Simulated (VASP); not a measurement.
# YPt3 (Pm-3m) in VASP: notebook, part 2 of 2

VASP 6.6.1. The steps go on from the part before.

## Step 5: Single point, r2SCAN

This run uses another cell than the first one, of 17.55 Å³/atom.

File POSCAR:

```
YPt3
1.0
    4.1249393600      0.0000000000      0.0000000000
    0.0000000000      4.1249393600      0.0000000000
    0.0000000000      0.0000000000      4.1249393600
Y Pt
1 3
Direct
    0.0000000000      0.0000000000      0.0000000000
    0.0000000000      0.5000000000      0.5000000000
    0.5000000000      0.0000000000      0.5000000000
    0.5000000000      0.5000000000      0.0000000000
```

File INCAR.step1:

```
SYSTEM = YPt3
PREC = Accurate
ENCUT = 550
ISMEAR = -1
SIGMA = 0.1
LREAL = .FALSE.
LASPH = .TRUE.
NELM = 120
NBANDS = 28
GGA = PE
ALGO = Normal
EDIFF = 1E-5
LWAVE = .TRUE.
LCHARG = .FALSE.
GGA_COMPAT = .FALSE.
```

File INCAR.step2:

```
SYSTEM = YPt3
PREC = Accurate
ENCUT = 550
EDIFF = 1E-6
ISMEAR = -1
SIGMA = 0.1
LREAL = .FALSE.
LASPH = .TRUE.
NELM = 120
ALGO = Normal
ISIF = 2
LWAVE = .FALSE.
LCHARG = .FALSE.
METAGGA = R2SCAN
LMIXTAU = .TRUE.
NBANDS = 28
ISTART = 1
GGA_COMPAT = .FALSE.
```

File KPOINTS:

```
regular mesh
0
G
  8 8 8
  0 0 0
```

Launch:

```
cat potpaw_PBE.64/Y_sv/POTCAR potpaw_PBE.64/Pt/POTCAR > POTCAR
cp INCAR.step1 INCAR
mpirun -np 1 vasp_std > vasp.out
cp INCAR.step2 INCAR
mpirun -np 1 vasp_std > vasp.out
```

Run time: 73 s. Hardware: 1 thread of Intel Xeon 6975P-C (Granite Rapids), shared host; peak memory 0.24 GiB.

It converged, with:

```
Free energy            : -179.0803 eV
Pressure               : -3.2 GPa
Band gap on the k mesh : zero (an odd number of electrons rules out a gap without spin polarisation)
```

Levels at points of the mesh, in eV from the Fermi level:
```tsv
k point	band 19	band 20	band 21	band 22	band 23	band 24
(0.00, 0.00, 0.00)	0.33	0.33	2.88	2.88	2.88	4.07
(0.50, 0.00, 0.00)	-1.88	-0.89	0.33	2.39	2.39	3.56
(0.50, 0.50, 0.00)	-1.76	-1.49	-0.91	1.75	1.75	3.39
(0.50, 0.50, 0.50)	-0.09	-0.02	1.29	1.29	1.29	2.68
```

Caveat: the cell stands under tension; the PAW data sets were made with another functional, which shifts forces and pressure a little; spin-orbit coupling is left out, which moves the levels of the heavy elements.

## Step 6: Single point, r2SCAN

This run uses another cell than the first one, of 17.89 Å³/atom.

File POSCAR:

```
YPt3
1.0
    4.1517254300      0.0000000000      0.0000000000
    0.0000000000      4.1517254300      0.0000000000
    0.0000000000      0.0000000000      4.1517254300
Y Pt
1 3
Direct
    0.0000000000      0.0000000000      0.0000000000
    0.0000000000      0.5000000000      0.5000000000
    0.5000000000      0.0000000000      0.5000000000
    0.5000000000      0.5000000000      0.0000000000
```

File INCAR.step1:

```
ALGO = Normal
EDIFF = 1E-5
ENCUT = 550
GGA = PE
GGA_COMPAT = F
ISMEAR = -1
LASPH = T
LCHARG = F
LREAL = F
LWAVE = T
NBANDS = 28
NELM = 120
PREC = Accurate
SIGMA = 0.1
```

File INCAR.step2:

```
ALGO = Normal
EDIFF = 1E-6
ENCUT = 550
GGA_COMPAT = F
ISIF = 2
ISMEAR = -1
ISTART = 1
LASPH = T
LCHARG = F
LMIXTAU = T
LREAL = F
LWAVE = F
METAGGA = R2SCAN
NBANDS = 28
NELM = 120
PREC = Accurate
SIGMA = 0.1
```

File KPOINTS:

```
k-points
0
Gamma
  8 8 8
```

Potentials or basis: VASP PAW PBE potentials, release 64 (Y_sv, Pt).

Launch:

```
cat potpaw_PBE.64/Y_sv/POTCAR potpaw_PBE.64/Pt/POTCAR > POTCAR
cp INCAR.step1 INCAR
mpirun -np 1 vasp_std > vasp.out
cp INCAR.step2 INCAR
mpirun -np 1 vasp_std > vasp.out
```

Wall time 73 s (1 thread of Intel Xeon 6975P-C (Granite Rapids), shared host); peak memory 0.24 GiB.

The run converged. Its results:

| Quantity | Value |
| --- | --- |
| Free energy | -179.0397 eV |
| Pressure | -6.3 GPa |
| Band gap on the k mesh | zero (an odd number of electrons rules out a gap without spin polarisation) |

Levels at points of the mesh, in eV from the Fermi level:
| k point | band 17 | band 18 | band 19 | band 20 | band 21 | band 22 | band 23 | band 24 | band 25 | band 26 |
| --- | --- | --- | --- | --- | --- | --- | --- | --- | --- | --- |
| (0.00, 0.00, 0.00) | -0.20 | 0.31 | 0.31 | 0.31 | 2.85 | 2.85 | 2.85 | 3.98 | 3.98 | 6.61 |
| (0.50, 0.00, 0.00) | -1.93 | -1.83 | -1.83 | -0.88 | 0.31 | 2.38 | 2.38 | 3.51 | 4.54 | 5.77 |
| (0.50, 0.50, 0.00) | -2.17 | -2.17 | -1.72 | -1.44 | -0.86 | 1.69 | 1.69 | 3.36 | 3.36 | 4.70 |
| (0.50, 0.50, 0.50) | -0.10 | -0.10 | -0.10 | 0.05 | 1.27 | 1.27 | 1.27 | 2.61 | 2.61 | 2.61 |

Caveat: the cell stands under tension; the PAW data sets were made with another functional, which shifts forces and pressure a little; spin-orbit coupling is left out, which moves the levels of the heavy elements.

## Step 7: Single point, r2SCAN

This run uses another cell than the first one, of 18.23 Å³/atom.

File POSCAR:

```
YPt3
1.0
    4.1781702600      0.0000000000      0.0000000000
    0.0000000000      4.1781702600      0.0000000000
    0.0000000000      0.0000000000      4.1781702600
Y Pt
1 3
Direct
    0.0000000000      0.0000000000      0.0000000000
    0.0000000000      0.5000000000      0.5000000000
    0.5000000000      0.0000000000      0.5000000000
    0.5000000000      0.5000000000      0.0000000000
```

File INCAR.step1:

```
SYSTEM = YPt3
PREC = Accurate
ENCUT = 550
ISMEAR = -1
SIGMA = 0.1
LREAL = .False.
LASPH = .True.
NELM = 120
NBANDS = 28
GGA = PE
ALGO = Normal
EDIFF = 1E-5
LWAVE = .True.
LCHARG = .False.
GGA_COMPAT = .False.
```

File INCAR.step2:

```
SYSTEM = YPt3
PREC = Accurate
ENCUT = 550
EDIFF = 1E-6
ISMEAR = -1
SIGMA = 0.1
LREAL = .False.
LASPH = .True.
NELM = 120
ALGO = Normal
ISIF = 2
LWAVE = .False.
LCHARG = .False.
METAGGA = R2SCAN
LMIXTAU = .True.
NBANDS = 28
ISTART = 1
GGA_COMPAT = .False.
```

File KPOINTS:

```
regular mesh
0
Gamma
  8 8 8
  0 0 0
```

Launch:

```
cat potpaw_PBE.64/Y_sv/POTCAR potpaw_PBE.64/Pt/POTCAR > POTCAR
cp INCAR.step1 INCAR
mpirun -np 1 vasp_std > vasp.out
cp INCAR.step2 INCAR
mpirun -np 1 vasp_std > vasp.out
```

It took 73 s on 1 thread of Intel Xeon 6975P-C (Granite Rapids), shared host; peak memory 0.24 GiB.

Results (log left out):

```
Free energy            : -178.9737 eV
Pressure               : -9.1 GPa
Band gap on the k mesh : zero (an odd number of electrons rules out a gap without spin polarisation)
```

Levels at points of the mesh, in eV from the Fermi level:
| k point | band 19 | band 20 | band 21 | band 22 | band 23 | band 24 |
| --- | --- | --- | --- | --- | --- | --- |
| (0.00, 0.00, 0.00) | 0.29 | 0.29 | 2.83 | 2.83 | 2.83 | 3.89 |
| (0.50, 0.00, 0.00) | -1.79 | -0.86 | 0.29 | 2.37 | 2.37 | 3.46 |
| (0.50, 0.50, 0.00) | -1.68 | -1.41 | -0.81 | 1.63 | 1.63 | 3.32 |
| (0.50, 0.50, 0.50) | -0.10 | 0.11 | 1.25 | 1.25 | 1.25 | 2.54 |

Caveat: the cell stands under tension; the PAW data sets were made with another functional, which shifts forces and pressure a little; spin-orbit coupling is left out, which moves the levels of the heavy elements.

## Step 8: Summary

```tsv
cell	gap on the mesh (eV)	pressure (GPa)
a = 4.070 Å, 4 atoms	none	4.3
a = 4.098 Å, 4 atoms	none	0.4
a = 4.125 Å, 4 atoms	none	-3.2
a = 4.152 Å, 4 atoms	none	-6.3
a = 4.178 Å, 4 atoms	none	-9.1
```

Alike in all rows: task single point; level r2SCAN; potentials or basis VASP PAW PBE potentials, release 64 (Y_sv, Pt); no spin polarisation; k mesh 8 × 8 × 8; cutoff (eV) 550; smearing fermi-dirac 0.1 eV.

Caveats: the PAW data sets were made with another functional, which shifts forces and pressure a little; spin-orbit coupling is left out, which moves the levels of the heavy elements; the cell stands under tension (at least some runs); the cell stands under pressure (at least some runs).

Total energies depend on the potentials used, so only differences within one code and one set of settings carry meaning.
